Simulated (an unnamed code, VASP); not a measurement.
## WS2 (Tungstenite) in two plane-wave programs

Aim: how closely do two programs agree when they are given the same cell, functional and k mesh? The cell is taken from a series of runs on this material, whose earlier steps may have relaxed, scaled, displaced or heated it; both programs get it as it stands.

Calculated with the unnamed code; plane waves, with VASP 6.6.1 beside it; LDA.

### 1. The structure

It takes space group P6_3/mmc (No. 194, hexagonal). The conventional cell has a = 3.127 Å, b = 3.127 Å, c = 12.171 Å, α = 90.00°, β = 90.00°, γ = 120.00°. Nearest to W lie 6 S at 2.39 Å. Nearest to S lie 3 W at 2.39 Å. Farther neighbours and most contacts between anions are not listed.

### 2. The unnamed code: zone-centre phonons, LDA

The unnamed code runs on its default PAW (the set named soft_2) files.

Second derivatives magnify differences that forces hide, and they need a tight electronic threshold.

input.yaml reads:

```yaml
crystal:
  lattice:
    - [3.1267237644, 0.0, 0.0]
    - [-1.5633618822, 2.7078222106, 0.0]
    - [0.0, 0.0, 12.171083608]
  atoms:
    - { symbol: W, position: [0.3333333333, 0.6666666667, 0.25] }
    - { symbol: W, position: [0.6666666667, 0.3333333333, 0.75] }
    - { symbol: S, position: [0.3333333333, 0.6666666667, 0.6213873479] }
    - { symbol: S, position: [0.6666666667, 0.3333333333, 0.1213873479] }
    - { symbol: S, position: [0.3333333333, 0.6666666667, 0.8786126521] }
    - { symbol: S, position: [0.6666666667, 0.3333333333, 0.3786126521] }
kpoints:
  mp_grid: { grid: [6, 6, 2] }
hamiltonian:
  xc: lda
scf:
  occupations: { method: fixed }
output:
  eigenvalues: true
basis:
  ecutwfc: 260.0
phonons:
  method: dfpt
  dielectric: true
  rigid_motions: translations
```

On the command line:

```console
$ dft run input.yaml --threads 8 --pin off --max-ram 14336MiB --backend cpu --events-out ev --progress --plain --runs-dir out
```

Numbers of over 12 decimals in the logs are rounded to 6 here.

Log:

```text
Warning: basis.ecutwfc = 260 eV is below the records' recommended 420 eV, and the density's cutoff is lower with it unless basis.ecutrho_ratio is high enough to keep the records' density cutoff: compare with a run at a higher cutoff
Engine: dft, aarch64-unknown-linux-gnu
Pseudopotentials: kind: paw
Pseudopotential: W, paw, valence charge 14, recommended cutoff 420 eV (normal), W.paw
Pseudopotential: S, paw, valence charge 6, recommended cutoff 420 eV (normal), S.paw
Functional definition: SPW92
  exchange = slater_x
  correlation = pw_c
Crystal: 6 atoms, lattice volume = 103.048 Å³
Basis set: ecut = 260 eV, 939 PW (Γ), exchange–correlation on 36×36×144 points (8 copies of the dense FFT grid, shifted against one another)
Bands: 32, of which v1, the nominal top of the filled ones, is band 26 counted from 1 (25 counted from 0)
Symmetry: 24 space group operations
k-points: 26 of 72 (irreducible under 2 space group operations, time reversal used)
Non-local potential: W, projectors of the file, l = 0: 3, l = 1: 2, l = 2: 2, l = 3: 1
Non-local potential: S, projectors of the file, l = 0: 2, l = 1: 2, l = 2: 2
PAW form: soft (Blöchl's): semilocal exchange-correlation on the pseudo side does not see the compensation charge
PAW frozen core: W, regenerated for the run's functional, and the local potential with it (the file was generated under x = pbe(κ = 0.804, μ = 0.219515), c = pbe(β = 0.066725))
PAW frozen core: S, regenerated for the run's functional, and the local potential with it (the file was generated under x = pbe(κ = 0.804, μ = 0.219515), c = pbe(β = 0.066725))
PAW one-centre angular grid: W, 590 points (default); XC on 64 Gauss nodes
PAW one-centre angular grid: S, 110 points (default); XC on 64 Gauss nodes
Initial density: superposition of atomic densities (neutral atoms: chi_scale 0, normalization atom), corrected by the library's trained network
Initial wavefunctions: pseudopotential atomic-orbital guess
Functional: x = slater, c = lda
SCF iter   1: F=—  HF=-23742.400814 eV  |F-HF|=—  |Δ(HF+E_count)|=         —  Δρ=1.30e-2  dr2=1.30e-1  ethr=1.77e-3  ⟨swp⟩=5.0  Hψ=3288  notcnv=0  defer=82
preconditioner: auto → Resta (q_TF=auto, 2.434 Å⁻¹)  ε∞=7.7  [insulator: Δε(μ)=0.841 eV  Ē_g=8.480 eV  n_scr=26 (ndim 8)  ℏωp=21.9 eV  f_vac=0.010  ε∞_Penn≈7.7]
SCF iter   2: F=—  HF=-23742.375682 eV  |F-HF|=—  |Δ(HF+E_count)|=   2.51e-2  Δρ=6.08e-3  dr2=1.37e-2  ethr=2.49e-4  ⟨swp⟩=2.0  Hψ=1104  notcnv=0  defer=102
SCF iter   3: F=—  HF=-23742.372420 eV  |F-HF|=—  |Δ(HF+E_count)|=   3.26e-3  Δρ=2.62e-3  dr2=3.09e-3  ethr=2.64e-5  ⟨swp⟩=3.0  Hψ=1506  notcnv=0  defer=102
SCF iter   4: F=—  HF=-23742.371720 eV  |F-HF|=—  |Δ(HF+E_count)|=   7.00e-4  Δρ=2.58e-4  dr2=1.79e-4  ethr=5.94e-6  ⟨swp⟩=3.0  Hψ=1526  notcnv=0  defer=102
SCF iter   5: F=—  HF=-23742.371700 eV  |F-HF|=—  |Δ(HF+E_count)|=   1.99e-5  Δρ=5.42e-5  dr2=3.19e-6  ethr=3.44e-7  ⟨swp⟩=2.0  Hψ=1108  notcnv=0  defer=41
SCF iter   6: F=—  HF=-23742.371697 eV  |F-HF|=—  |Δ(HF+E_count)|=   3.36e-6  Δρ=8.58e-6  dr2=1.10e-7  ethr=6.13e-9  ⟨swp⟩=2.0  Hψ=1123  notcnv=0  defer=39
SCF iter   7: F=—  HF=-23742.371697 eV  |F-HF|=—  |Δ(HF+E_count)|=   2.29e-8  Δρ=1.94e-6  dr2=4.11e-9  ethr=2.12e-10  ⟨swp⟩=2.0  Hψ=1218  notcnv=0  defer=39
SCF iter   8: F=—  HF=-23742.371697 eV  |F-HF|=—  |Δ(HF+E_count)|=   2.12e-9  Δρ=3.89e-7  dr2=1.84e-10  ethr=7.91e-12  ⟨swp⟩=2.3  Hψ=1156  notcnv=0  defer=39
SCF iter   9: F=-23742.371697 eV  HF=-23742.371697 eV  |F-HF|=7.28e-12  |Δ(HF+E_count)|=  9.46e-11  Δρ=7.06e-8  dr2=6.79e-12  ethr=1.00e-12  ⟨swp⟩=12.1  Hψ=4786  notcnv=0
SCF 1 converged in 9 iterations: F = -23742.371697 eV  dr2 = 6.79e-12
  greatest PAW one-centre occupation: 1.000 electrons in one spin orbital (limit 2), on the W atom at site 1 (counted from 0), in its partial waves of l = 1
DFPT response loops at Γ: preconditioner auto → Resta (q_TF=auto, 2.434 Å⁻¹)  ε∞=8.4 (no band partly filled); β = 1.00, the filter's whole step (`scf.mixing.beta` (0.50) is not read by the response loops at its default; to damp them type it under 1.00, their step now; it binds the ground state too); Broyden in place of MSR1
── the response to a field inside a basis, on 12×12×4 k-points: an SCF that follows is theirs, and a resumed run solves both again ──
Bands: 27, of which v1, the nominal top of the filled ones, is band 26 counted from 1 (25 counted from 0)
k-points: 84 of 576 (irreducible under 8 space group operations)
Initial density: handed on by an earlier stage of this run
Initial wavefunctions: pseudopotential atomic-orbital guess (no wavefunctions were taken with the density)
Eigensolver: Dense (84 Hₖ)
SCF iter   1: F=—  HF=-23742.874103 eV  |F-HF|=—  |Δ(HF+E_count)|=         —  Δρ=6.60e-3  dr2=1.71e-2  ethr=1.00e-1
preconditioner: auto → Resta (q_TF=auto, 2.434 Å⁻¹)  ε∞=9.0  [insulator: Δε(μ)=0.980 eV  Ē_g=7.747 eV  n_scr=26 (ndim 8)  ℏωp=21.9 eV  f_vac=0.007  ε∞_Penn≈9.0]
SCF iter   2: F=—  HF=-23742.868170 eV  |F-HF|=—  |Δ(HF+E_count)|=   5.93e-3  Δρ=3.28e-3  dr2=3.17e-3  ethr=3.29e-5
SCF iter   3: F=—  HF=-23742.866711 eV  |F-HF|=—  |Δ(HF+E_count)|=   1.46e-3  Δρ=6.76e-4  dr2=3.43e-4  ethr=6.10e-6
SCF iter   4: F=—  HF=-23742.866623 eV  |F-HF|=—  |Δ(HF+E_count)|=   8.83e-5  Δρ=1.04e-4  dr2=4.40e-6  ethr=6.60e-7
SCF iter   5: F=-23742.866621 eV  HF=-23742.866621 eV  |F-HF|=1.09e-8  |Δ(HF+E_count)|=   1.68e-6  Δρ=8.35e-6  dr2=6.64e-8  ethr=8.46e-9
SCF 1 converged in 5 iterations: F = -23742.866621 eV  dr2 = 6.64e-8
  greatest PAW one-centre occupation: 1.000 electrons in one spin orbital (limit 2), on the W atom at site 1 (counted from 0), in its partial waves of l = 0
DFPT response loops at Γ: preconditioner auto → Resta (q_TF=auto, 2.434 Å⁻¹)  ε∞=7.8 (no band partly filled); β = 1.00, the filter's whole step (`scf.mixing.beta` (0.50) is not read by the response loops at its default; to damp them type it under 1.00, their step now; it binds the ground state too); Broyden in place of MSR1
WARN: field response: ε∞ stands inside a basis, on 12×12×4 points; the force constants stand on the 6×6×2 k-mesh, whose period is 10.01 times the interband length at k = (0.3333, 0.3333, 0.0000), direct gap 1.883 eV, under 14: take them and everything formed from them as unconverged, and compare with a denser kpoints.mp_grid
SCF converged after 9 iterations
Free energy (F): -23742.371697 eV
Harris-Foulkes:  -23742.371697 eV  (|F-HF|=7.28e-12)
Internal energy: -23742.371697 eV  (E = F + TS)
E sigma→0 (E₀):  -23742.371697 eV
Fermi energy:    12.038495 eV
--- Per-component energies (eV) ---
  E_band       = -360.639970
  E_kinetic    = 1339.771769
  E_local      = -3421.435412  (includes V_loc(G=0)·N_el)
  E_nonlocal   = 128.712794
  E_hartree    = 1354.255905
  E_xc         = -919.437296
  E_vxc        = -834.605401  (∫ρ·V_xc dr)
  E_paw        = -18893.494032  (= ΣΔE_a)
  E_vpaw       = -281.594376  (= ΣTr[D̂ρ^β])
  E_aug_tail   = -0.001229  (compensation charges beyond the density's cutoff)
  E_ewald      = -3331.923293
  E_core_change = 1.179096  (= ΣΔE_core)
  E_smearing   = -0.000000  (= −TS)
  E_closure    = 0.000000  (closes the sum)
  Σ components = -23742.371697   (vs F -23742.371697, Δ=0.00e0)
--- Band table (eV; the first three rows and the last of 26) ---
  k-point 0: bands = [... 22 lower, 9.8128, 10.5932, 10.6398, 12.0385, 14.3621, 14.3621, 14.3769, 14.3769, ... 2 higher]
  k-point 1: bands = [... 22 lower, 9.7824, 9.7824, 11.7062, 11.7062, 14.3509, 14.3509, 14.3509, 14.3509, ... 2 higher]
  k-point 2: bands = [... 22 lower, 9.6805, 10.6371, 10.6380, 11.1439, 13.5697, 14.0414, 14.1832, 14.2958, ... 2 higher]
  k-point 25: bands = [... 22 lower, 9.2880, 9.2880, 10.7198, 10.7198, 13.9120, 13.9120, 14.7118, 14.7118, ... 2 higher]
--- Phonons (Γ-DFPT): 4 representative perturbations + reference, on 26 of 72 k-points (Σ response iterations 12) ---
  k mesh reduced under 2 symmetry operations, with k and −k counted as one. Each operation leaves every solved perturbation unchanged. A smaller set is not considered because the run solves the response to a homogeneous field
  ASR residual: 2.321e-5 → 0.000e0 eV/Å²; symmetrization residual: 5.145e-6 eV/Å²
  ASR residual per site (eV/Å²): 1.46e-5 1.46e-5 2.32e-5 2.32e-5 2.32e-5 2.32e-5
  Γ frequencies (cm⁻¹): 0.00 0.00 0.00 28.30 28.30 44.74 295.28 295.28 297.76 297.76 355.18 355.18 355.30 355.30 416.88 420.92 435.08 438.64
  ε∞ (high-frequency dielectric tensor):
       14.051080     0.000000     0.000000
        0.000000    14.051080     0.000000
        0.000000     0.000000     6.788019
  ε⁰ (static dielectric tensor: ions relaxed, cell fixed):
       14.126395    -0.000000     0.000000
       -0.000000    14.126395     0.000000
        0.000000     0.000000     6.824642
  ε⁰ − ε∞ (ionic part):
        0.075316    -0.000000     0.000000
       -0.000000     0.075316     0.000000
        0.000000     0.000000     0.036623
  softest optical mode at Γ: 28.30 cm⁻¹; the repairs (sum rule, projections) moved no ω² at Γ by more than (0.99 cm⁻¹)²
  Born effective charges Z* (e; rows j = field, columns β = displacement):
    site 0:
        -0.68771    0.00000    0.00000
        -0.00000   -0.68771   -0.00000
         0.00000   -0.00000   -0.58745
    site 1:
        -0.68771    0.00000    0.00000
         0.00000   -0.68771   -0.00000
         0.00000   -0.00000   -0.58745
    site 2:
         0.34386    0.00000   -0.00000
         0.00000    0.34386   -0.00000
        -0.00000   -0.00000    0.29372
    site 3:
         0.34386   -0.00000    0.00000
        -0.00000    0.34386    0.00000
        -0.00000    0.00000    0.29372
    site 4:
         0.34386   -0.00000   -0.00000
        -0.00000    0.34386    0.00000
         0.00000    0.00000    0.29372
    site 5:
[...]
Z* charge neutrality: 2.942e-2 e pre-enforcement
  solved inside a basis spanned on kpoints, on 12×12×4 k-points, its susceptibility summed on 14×14×4: ε∞ is read to err by 5.2e-2, Z* by 2.7e-2 e (field_mesh: kpoints solves on kpoints); Z* is corrected for what the basis lacks
  optical modes at Γ without the LO–TO term, one row a degenerate level:
      ω (cm⁻¹)  modes    IR ((D/Å)²/amu)
[...]
optical modes at Γ + LO–TO along q̂ = [1.0000, 0.0000, 0.0000]:
      ω (cm⁻¹)  modes    IR ((D/Å)²/amu)
[...]
optical modes at Γ + LO–TO along q̂ = [0.0000, 1.0000, 0.0000]:
      ω (cm⁻¹)  modes    IR ((D/Å)²/amu)
[...]
optical modes at Γ + LO–TO along q̂ = [0.0000, 0.0000, 1.0000]:
      ω (cm⁻¹)  modes    IR ((D/Å)²/amu)
[...]
295.28      2             0.0000
        297.76      2             0.0000
        355.18      2             0.9181
        355.30      2             0.0000
        416.88      1             0.0000
        420.92      1             0.0000
        436.25      1             0.3349
        438.64      1             0.0000
```

The job ended after 36 s (8 threads of Arm Neoverse N1, shared host; peak memory 1.1 GiB).

[end of part 1 of 3]

[Lines on the potential files, build, host, timing and source positions are cut from VASP's logs without a mark.]

[Logs are printed without paths, hosts, clocks, repeated set-up lines and the standing remarks that a program may print on its own settings, such as how far it seeks lower states.]

[Hosts, paths, dates, database ids (printed as entryN), source tags and the programs' standing remarks are cut or masked in the printed files.]

[VASP runs that did not converge can be left out without a line of their own.]
